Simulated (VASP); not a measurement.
# Al on the Si site in a supercell of Si, part 5 of 5

Wanted: what Al on the Si site costs in Si and how the lattice relaxes round it.

VASP 6.6.1, plane waves and PAW; the level of theory is named at each step.

So far. Step 6 (The defect cell, spin collinear, charge 0): Levels at the Fermi energy are partly filled: the carrier is shared among close levels or spread over a band.

### Step 7. Relaxing the defect, charge -1

This step: PBEsol; plane waves and PAW (Al, Si) (VASP 6.6.1).

This cell carries charge -1, set by NELECT and balanced by a uniform background.

Input file INCAR:

```
SYSTEM = AlSi63
PREC = Normal
ENCUT = 300
EDIFF = 1E-05
NELM = 120
ISMEAR = 0
SIGMA = 0.05
LREAL = Auto
ALGO = Fast
GGA = PS
NELECT = 256
LORBIT = 11
LWAVE = True
LCHARG = .FALSE.
KPAR = 4
NCORE = 2
IBRION = 2
NSW = 50
ISIF = 2
EDIFFG = -0.03
POTIM = 0.4
MAXMIX = 40
ISYM = 0
```

Input file POSCAR:

```
AlSi63
1.0
   10.8774530944      0.0000000000      0.0000000000
    0.0000000000     10.8774530944      0.0000000000
    0.0000000000      0.0000000000     10.8774530944
Al Si
1 63
Direct
    0.5009531200      0.0022660200      0.0009113400
    0.7500000000      0.2500000000      0.0000000000
    0.7500000000      0.0000000000      0.2500000000
    0.0000000000      0.0000000000      0.0000000000
    0.2500000000      0.2500000000      0.0000000000
    0.5000000000      0.5000000000      0.0000000000
    0.7500000000      0.7500000000      0.0000000000
    0.2500000000      0.0000000000      0.2500000000
    0.5000000000      0.2500000000      0.2500000000
    0.7500000000      0.5000000000      0.2500000000
    0.5000000000      0.0000000000      0.5000000000
    0.7500000000      0.2500000000      0.5000000000
    0.7500000000      0.0000000000      0.7500000000
    0.0000000000      0.5000000000      0.0000000000
    0.2500000000      0.7500000000      0.0000000000
    0.0000000000      0.2500000000      0.2500000000
    0.2500000000      0.5000000000      0.2500000000
    0.5000000000      0.7500000000      0.2500000000
    0.0000000000      0.0000000000      0.5000000000
    0.2500000000      0.2500000000      0.5000000000
    0.5000000000      0.5000000000      0.5000000000
    0.7500000000      0.7500000000      0.5000000000
    0.2500000000      0.0000000000      0.7500000000
    0.5000000000      0.2500000000      0.7500000000
    0.7500000000      0.5000000000      0.7500000000
    0.0000000000      0.7500000000      0.2500000000
    0.0000000000      0.5000000000      0.5000000000
    0.2500000000      0.7500000000      0.5000000000
    0.0000000000      0.2500000000      0.7500000000
    0.2500000000      0.5000000000      0.7500000000
    0.5000000000      0.7500000000      0.7500000000
    0.0000000000      0.7500000000      0.7500000000
    0.6246175900      0.1250910100      0.1210688900
    0.8750000000      0.3750000000      0.1250000000
    0.8750000000      0.1250000000      0.3750000000
    0.1250000000      0.1250000000      0.1250000000
    0.3750000000      0.3750000000      0.1250000000
    0.6250000000      0.6250000000      0.1250000000
    0.8750000000      0.8750000000      0.1250000000
    0.3750000000      0.1250000000      0.3750000000
    0.6250000000      0.3750000000      0.3750000000
    0.8750000000      0.6250000000      0.3750000000
    0.6250000000      0.1250000000      0.6250000000
    0.8750000000      0.3750000000      0.6250000000
    0.8750000000      0.1250000000      0.8750000000
    0.1250000000      0.6250000000      0.1250000000
    0.3750179700      0.8719003800      0.1219858000
    0.1250000000      0.3750000000      0.3750000000
    0.3750000000      0.6250000000      0.3750000000
    0.6250000000      0.8750000000      0.3750000000
    0.1250000000      0.1250000000      0.6250000000
    0.3750000000      0.3750000000      0.6250000000
    0.6250000000      0.6250000000      0.6250000000
    0.8750000000      0.8750000000      0.6250000000
    0.3732642400      0.1256385100      0.8769310200
    0.6250000000      0.3750000000      0.8750000000
    0.8750000000      0.6250000000      0.8750000000
    0.1250000000      0.8750000000      0.3750000000
    0.1250000000      0.6250000000      0.6250000000
    0.3750000000      0.8750000000      0.6250000000
    0.1250000000      0.3750000000      0.8750000000
    0.3750000000      0.6250000000      0.8750000000
    0.6228497600      0.8752398900      0.8707120500
    0.1250000000      0.8750000000      0.8750000000
```

Input file KPOINTS:

```
Automatic mesh
0
Gamma
2 2 2
0 0 0
```

The projector-augmented-wave data sets are Al and Si (PBE family, release 64).

Started as:

```sh
$ mpirun -np 8 vasp_std
```

What it wrote:

```text
[... set-up lines as in an earlier step ...]
 entering main loop
       N       E                     dE             d eps       ncg     rms          rms(c)
DAV:   1     0.456107407383E+03    0.45611E+03   -0.70391E+04  2576   0.845E+02
DAV:   2    -0.313796539240E+03   -0.76990E+03   -0.73179E+03  3121   0.156E+02
DAV:   3    -0.365362524710E+03   -0.51566E+02   -0.50723E+02  3112   0.371E+01
DAV:   4    -0.366593648414E+03   -0.12311E+01   -0.12237E+01  3128   0.696E+00
DAV:   5    -0.366627623105E+03   -0.33975E-01   -0.33903E-01  3079   0.108E+00BRMIX: very serious problems
 the old and the new charge density differ
 old charge density:   255.00000 new  256.00004
BRMIX: very serious problems
 the old and the new charge density differ
 old charge density:   255.00000 new  256.00004
BRMIX: very serious problems
 the old and the new charge density differ
 old charge density:   255.00000 new  256.00004
BRMIX: very serious problems
 the old and the new charge density differ
 old charge density:   255.00000 new  256.00004
    0.285E+01
RMM:   6    -0.361210443880E+03    0.54172E+01   -0.30901E+00  2576   0.263E+00    0.171E+01
RMM:   7    -0.358968727188E+03    0.22417E+01   -0.76883E+00  2650   0.408E+00    0.115E+00
RMM:   8    -0.358970061893E+03   -0.13347E-02   -0.73383E-01  2603   0.160E+00    0.627E-01
RMM:   9    -0.358990801782E+03   -0.20740E-01   -0.17763E-01  2655   0.729E-01    0.599E-01
RMM:  10    -0.358990710989E+03    0.90793E-04   -0.27477E-02  2576   0.326E-01    0.251E-01
RMM:  11    -0.358991857897E+03   -0.11469E-02   -0.98127E-03  2605   0.177E-01    0.106E-01
RMM:  12    -0.358991912328E+03   -0.54431E-04   -0.20914E-03  2611   0.819E-02    0.113E-01
RMM:  13    -0.358991973857E+03   -0.61529E-04   -0.54724E-04  2649   0.451E-02    0.219E-02
RMM:  14    -0.358991961047E+03    0.12810E-04   -0.20975E-04  2571   0.254E-02    0.376E-02
RMM:  15    -0.358991962216E+03   -0.11682E-05   -0.40838E-05  1927   0.128E-02
   1 F= -.35899196E+03 E0= -.35899196E+03  d E =-.358992E+03
 curvature:   0.00 expect dE= 0.000E+00 dE for cont linesearch  0.000E+00
 trial: gam= 0.00000 g(F)=  0.208E+00 g(S)=  0.000E+00 ort = 0.000E+00 (trialstep = 0.100E+01)
 search vector abs. value=  0.208E+00
 bond charge predicted
       N       E                     dE             d eps       ncg     rms          rms(c)
DAV:   1    -0.359113797007E+03   -0.12184E+00   -0.22624E+00  3016   0.252E+00    0.719E-01
RMM:   2    -0.359124518366E+03   -0.10721E-01   -0.13461E-01  2576   0.705E-01    0.361E-01
RMM:   3    -0.359122921379E+03    0.15970E-02   -0.22598E-02  2579   0.313E-01    0.189E-01
RMM:   4    -0.359123200784E+03   -0.27941E-03   -0.57352E-03  2601   0.145E-01    0.929E-02
RMM:   5    -0.359123192242E+03    0.85420E-05   -0.85308E-04  2719   0.618E-02    0.110E-01
RMM:   6    -0.359123163623E+03    0.28619E-04   -0.29731E-04  2533   0.283E-02    0.257E-02
RMM:   7    -0.359123169382E+03   -0.57591E-05   -0.61110E-05  2055   0.141E-02
   2 F= -.35912317E+03 E0= -.35912317E+03  d E =-.131207E+00
[...]
3 F= -.35913377E+03 E0= -.35913377E+03  d E =-.141809E+00
[...]
4 F= -.35914894E+03 E0= -.35914894E+03  d E =-.151649E-01
[...]
5 F= -.35915199E+03 E0= -.35915199E+03  d E =-.182155E-01
[...]
6 F= -.35915486E+03 E0= -.35915486E+03  d E =-.287035E-02
[...]
7 F= -.35915563E+03 E0= -.35915563E+03  d E =-.364525E-02
 curvature:  -1.33 expect dE=-0.139E-02 dE for cont linesearch -0.386E-07
 trial: gam= 0.30961 g(F)=  0.104E-02 g(S)=  0.000E+00 ort = 0.105E-04 (trialstep = 0.143E+01)
 search vector abs. value=  0.141E-02
 bond charge predicted
       N       E                     dE             d eps       ncg     rms          rms(c)
DAV:   1    -0.359156556728E+03   -0.93026E-03   -0.21614E-02  2800   0.285E-01    0.703E-02
RMM:   2    -0.359156641136E+03   -0.84409E-04   -0.11067E-03  2576   0.722E-02    0.364E-02
RMM:   3    -0.359156649165E+03   -0.80291E-05   -0.20595E-04  2587   0.327E-02    0.256E-02
RMM:   4    -0.359156649273E+03   -0.10779E-06   -0.63753E-05  2515   0.161E-02
   8 F= -.35915665E+03 E0= -.35915665E+03  d E =-.101714E-02
 trial-energy change:   -0.001017  1 .order   -0.001004   -0.001499   -0.000510
 step:   2.1666(harm=  2.1666)  dis= 0.00300  next Energy=  -359.156768 (dE=-0.114E-02)
 reached required accuracy - stopping structural energy minimisation
 writing wavefunctions
```

Wall time 17 min (8 MPI ranks of AMD EPYC 7R43, shared host); peak memory 3.2 GiB; 2.3 h of CPU time.

OUTCAR, selected parts (step 7):

```text
NELECT = 256

 ion  position               nearest neighbor table
   1  0.501  0.002  0.001-  33 2.30  55 2.36  47 2.37  63 2.38
   2  0.750  0.250  0.000-  33 2.33  34 2.36  45 2.36  56 2.36
   3  0.750  0.000  0.250-  35 2.36  39 2.36  50 2.36  33 2.38
   4  0.000  0.000  0.000-  36 2.36  39 2.36  45 2.36  64 2.36
   5  0.250  0.250  0.000-  55 2.33  37 2.36  36 2.36  61 2.36
   6  0.500  0.500  0.000-  37 2.36  38 2.36  56 2.36  62 2.36
   7  0.750  0.750  0.000-  38 2.36  39 2.36  57 2.36  63 2.40
   8  0.250  0.000  0.250-  36 2.36  40 2.36  58 2.36  47 2.39
   9  0.500  0.250  0.250-  37 2.36  40 2.36  41 2.36  33 2.38
  10  0.750  0.500  0.250-  34 2.36  38 2.36  41 2.36  42 2.36
  11  0.500  0.000  0.500-  40 2.36  43 2.36  50 2.36  60 2.36
  12  0.750  0.250  0.500-  35 2.36  41 2.36  43 2.36  44 2.36
  13  0.750  0.000  0.750-  63 2.34  45 2.36  54 2.36  43 2.36
  14  0.000  0.500  0.000-  34 2.36  46 2.36  57 2.36  61 2.36
  15  0.250  0.750  0.000-  47 2.32  46 2.36  62 2.36  64 2.36
  16  0.000  0.250  0.250-  34 2.36  35 2.36  36 2.36  48 2.36
  17  0.250  0.500  0.250-  37 2.36  46 2.36  48 2.36  49 2.36
  18  0.500  0.750  0.250-  47 2.35  38 2.36  49 2.36  50 2.36
  19  0.000  0.000  0.500-  35 2.36  51 2.36  54 2.36  58 2.36
  20  0.250  0.250  0.500-  40 2.36  48 2.36  51 2.36  52 2.36
  21  0.500  0.500  0.500-  41 2.36  49 2.36  52 2.36  53 2.36
  22  0.750  0.750  0.500-  42 2.36  50 2.36  53 2.36  54 2.36
  23  0.250  0.000  0.750-  51 2.36  60 2.36  64 2.36  55 2.36
  24  0.500  0.250  0.750-  43 2.36  52 2.36  56 2.36  55 2.37
  25  0.750  0.500  0.750-  44 2.36  53 2.36  56 2.36  57 2.36
[...]
63  0.623  0.875  0.871-  31 2.32  13 2.34   1 2.38   7 2.40
  64  0.125  0.875  0.875-   4 2.36  15 2.36  23 2.36  32 2.36

 E-fermi :   6.0368

 k-point     1 :       0.0000    0.0000    0.0000
  band No.  band energies     occupation
    ...
    124       4.9635      2.00000
    125       4.9643      2.00000
    126       5.8232      2.00000
    127       5.8241      2.00000
    128       5.8243      2.00000
    129       6.3273      0.00000
    130       6.3274      0.00000
    131       6.3278      0.00000
    132       6.3281      0.00000
    133       6.3285      0.00000
    ...

  Total       11.4651711     11.4746805     11.4617875     -0.0050080     -0.0022232     -0.0027882
  in kB       14.2728094     14.2846474     14.2685972     -0.0062344     -0.0027676     -0.0034710
  external PRESSURE =      14.2753513 kB  Pullay stress =       0.0000000 kB

 POSITION                                       TOTAL-FORCE (eV/Angst)
 -----------------------------------------------------------------------------------
      5.43816      0.00072     10.87373         0.001820      0.004125      0.004941
      8.16767      2.72962      0.01018        -0.003916     -0.005780      0.014036
      8.16488      0.01486      2.72404         0.001581      0.008005      0.006341
     10.87699     10.87715      0.00049         0.001244      0.002124     -0.006245
      2.70765      2.73038     10.86690         0.008211     -0.008604     -0.017683
      5.43926      5.43882      0.00027        -0.005197     -0.000719     -0.004350
      8.16141      8.15446     10.85990         0.000257     -0.003763     -0.006968
      2.71534     10.86029      2.72302        -0.005641     -0.006055     -0.001791
      5.45315      2.72522      2.72489         0.007399      0.004626      0.000665
      8.15547      5.43803      2.71543         0.003956      0.003388      0.001660
      5.43858      0.00048      5.43754         0.000005     -0.004026      0.003176
      8.15431      2.71741      5.43679         0.001371      0.003378      0.006028
      8.16647     10.86499      8.14669        -0.004004     -0.011439      0.005560
     10.87549      5.44084     10.87681         0.001273     -0.006994      0.004342
      2.70897      8.14730      0.00978         0.010176      0.011282      0.016529
     10.87609      2.71536      2.71751         0.004928      0.004036      0.000444
      2.72229      5.44061      2.71722        -0.005076     -0.007267      0.000644
      5.42562      8.14904      2.72584        -0.013395      0.004076     -0.002342
      0.00119      0.00010      5.43666        -0.006093     -0.000270     -0.002309
      2.72352      2.71476      5.43796        -0.008191      0.005590     -0.008416
      5.43839      5.43713      5.43761         0.002691      0.001466     -0.003531
      8.15432      8.16222      5.43784         0.003669     -0.004514     -0.006390
      2.71061      0.01428      8.15051         0.003618      0.006106     -0.001731
      5.42331      2.72637      8.15172        -0.006162     -0.003240     -0.003742
[...]
-----------------------------------------------------------------------------------
    total drift:                                0.001844      0.000947      0.008623

  FREE ENERGIE OF THE ION-ELECTRON SYSTEM (eV)
  ---------------------------------------------------
  free  energy   TOTEN  =      -359.1566492732 eV

  energy  without entropy=     -359.1566492730  energy(sigma->0) =     -359.15664927

[... 6 parts as in an earlier step ...]

[... 8 further parts left out ...]
```

Step by step:

| step | energy less that of the first step (eV) | largest force (eV/Å) |
| --- | --- | --- |
| 1 | 0.0000 | 1.3861 |
| 2 | -0.1312 | 0.3664 |
| 3 | -0.1418 | 0.2849 |
| 4 | -0.1570 | 0.1052 |
| 5 | -0.1600 | 0.0997 |
| 6 | -0.1629 | 0.0398 |
| 7 | -0.1637 | 0.0448 |
| 8 | -0.1647 | 0.0225 |

The atoms that moved most (Å):

| atom | dx | dy | dz | length |
| --- | --- | --- | --- | --- |
| Si33 | 0.036 | 0.031 | 0.068 | 0.083 |
| Si47 | -0.029 | -0.001 | 0.057 | 0.064 |
| Si63 | 0.050 | -0.032 | 0.008 | 0.059 |
| Si55 | -0.017 | 0.026 | -0.049 | 0.058 |
| Al1 | -0.011 | -0.024 | -0.014 | 0.030 |
| Si31 | 0.010 | -0.011 | -0.013 | 0.019 |
| Si5 | -0.012 | 0.011 | -0.011 | 0.019 |
| Si13 | 0.008 | -0.012 | -0.011 | 0.019 |

Numbers from this step:

- electronic cycles: 57
- electrons: 256
- free energy (TOTEN): -359.1566 eV
- Fermi energy: 6.037 eV

The run ended after 8 ionic steps, 0.165 eV below its first step, once the forces on the free atoms met EDIFFG = -0.03.

The 4 first neighbours (Si) lie 2.36 Å from the site in the perfect crystal and 2.41 Å on average from the atom on it after the relaxation (+2.3 %).

### Step 8. Formation energies

This step: point defect, PBEsol; plane waves and PAW (VASP 6.6.1).

No new run; the numbers come from the runs before.

This step gave:

```yaml
formation_energy_of_the_neutral_defect: 0.9649 eV
gap_of_the_perfect_supercell_on_its_mesh: 0.5103 eV
dielectric_constant_in_the_correction: 15.49
```

Formation energies (Si from its element, Al from its element), with the Fermi level at the valence top and at the conduction bottom (gap 0.51 eV):

| charge | at valence top (eV) | at conduction bottom (eV) | correction included (eV) |
| --- | --- | --- | --- |
| 0 | 0.96 | 0.96 | 0.00 |
| −1 | 1.07 | 0.56 | 0.08 |

```tsv
Fermi level (eV)	lowest formation energy (eV)
0.00	0.96
0.05	0.96
0.09	0.96
0.14	0.93
0.19	0.89
0.23	0.84
0.28	0.79
0.32	0.75
0.37	0.70
0.42	0.65
0.46	0.61
0.51	0.56
```

E_f is E(defect cell) less E(perfect cell), corrected for the atoms exchanged with their references. For charge q, q times the Fermi level (the perfect cell's valence-band top plus E_F) and an image-charge term are added.

References, in eV an atom: Al -4.096 (crystal Fm-3m) and Si -5.743 (the host). They were run at the supercell's cutoff and functional, without U, and count both elements from their own phases.

By charge state:

| charge | formation energy, Fermi level at the valence-band top (eV) | of which image charge (eV) | shift of the far core potentials (eV) | moment (μB) | largest move from the displaced start (Å) |
| --- | --- | --- | --- | --- | --- |
| -1 | 1.071 | 0.083 | -0.051 | no spin | 0.08 |
| 0 | 0.965 | 0.000 | -0.066 | 0.00 | 0.10 |

The image-charge term is the point-charge Madelung energy over a dielectric constant of 15.49 (electrons and ions), scaled by 1 − (1 − 1/ε)/3. The potential shift aligns the single-particle levels and is not added to the energies; levels within 0.4 eV of an edge, or in cells whose shift exceeds 0.2 eV, are left out, since at this cell size they may be band states; some may be the defect's own.

Levels between neighbouring charges run, above the valence-band top: (0/-1) at 0.11 eV. The gap of the perfect cell on its mesh is 0.51 eV; a level outside it means that one of its two charges is never the lower one for a Fermi level in the gap.

### Step 9. Summary of results

| Quantity | Value |
| --- | --- |
| formation energy at charge -1 | 1.071 eV |
| formation energy at charge 0 | 0.965 eV |
| gap of the perfect supercell, on its mesh | 0.510 eV |

Al on the Si site costs 1.07 eV at charge -1 and 0.96 eV at charge 0 with the Fermi level at the valence-band top, with every exchanged atom at the energy of its element. At charge 0: The 4 first neighbours (Si) lie 2.36 Å from the site in the perfect crystal and 2.42 Å on average from the atom on it after the relaxation (+2.6 %). At charge -1: The 4 first neighbours (Si) lie 2.36 Å from the site in the perfect crystal and 2.41 Å on average from the atom on it after the relaxation (+2.3 %). With the Fermi level at the valence-band top the lowest of the charge states run is 0, and at the conduction-band bottom -1. Semilocal functionals make the gap too small, so transition levels near the band edges are uncertain. At charge 0 the unpaired carrier holds well under 1 μB and is spread over several levels, so that state is not a localised one at this level and the charge correction does not strictly apply between it and its neighbours. The supercell of 64 atoms is small, so interactions between images remain.

Calculation against experiment:

| quantity | measured | PBEsol |
| --- | --- | --- |
| lattice constant a (Å) | 5.431 | 5.439 (+0.1 %) |
| band gap (gap on the k-mesh) (eV) | 1.12 | 0.46 (-0.66 eV) |

Measured values from pmc:9142567 (2022) and pmc:6179974 (2018).

Verdict: The lattice constant a is off by +0.1 %: good agreement. The band gap is off by -0.66 eV. Local and semilocal functionals usually give gaps below the measured ones. The computed gap is read on a k-mesh, which can miss the band edges. An optical gap can lie under the band gap by the exciton's binding. Zero-point and thermal motion shift the measured gap. The grades are ours: good and fair within 0.7 and 1.5 % for the lattice constant a. For lattice constants the calculation has a static lattice, without zero-point motion or thermal expansion.

[Lines on the potential files, build, host, timing and source positions are cut from VASP's logs without a mark.]

[Logs are printed without paths, hosts, clocks, repeated set-up lines and the standing remarks that a program may print on its own settings, such as how far it seeks lower states.]

[Hosts, paths, dates, database ids (printed as entryN), source tags and the programs' standing remarks are cut or masked in the printed files.]

[In band tables of VASP the shares of atoms and orbitals are scaled to a sum of 1 inside the atoms' spheres.]

[Runs that stopped without an error message from VASP are left out.]
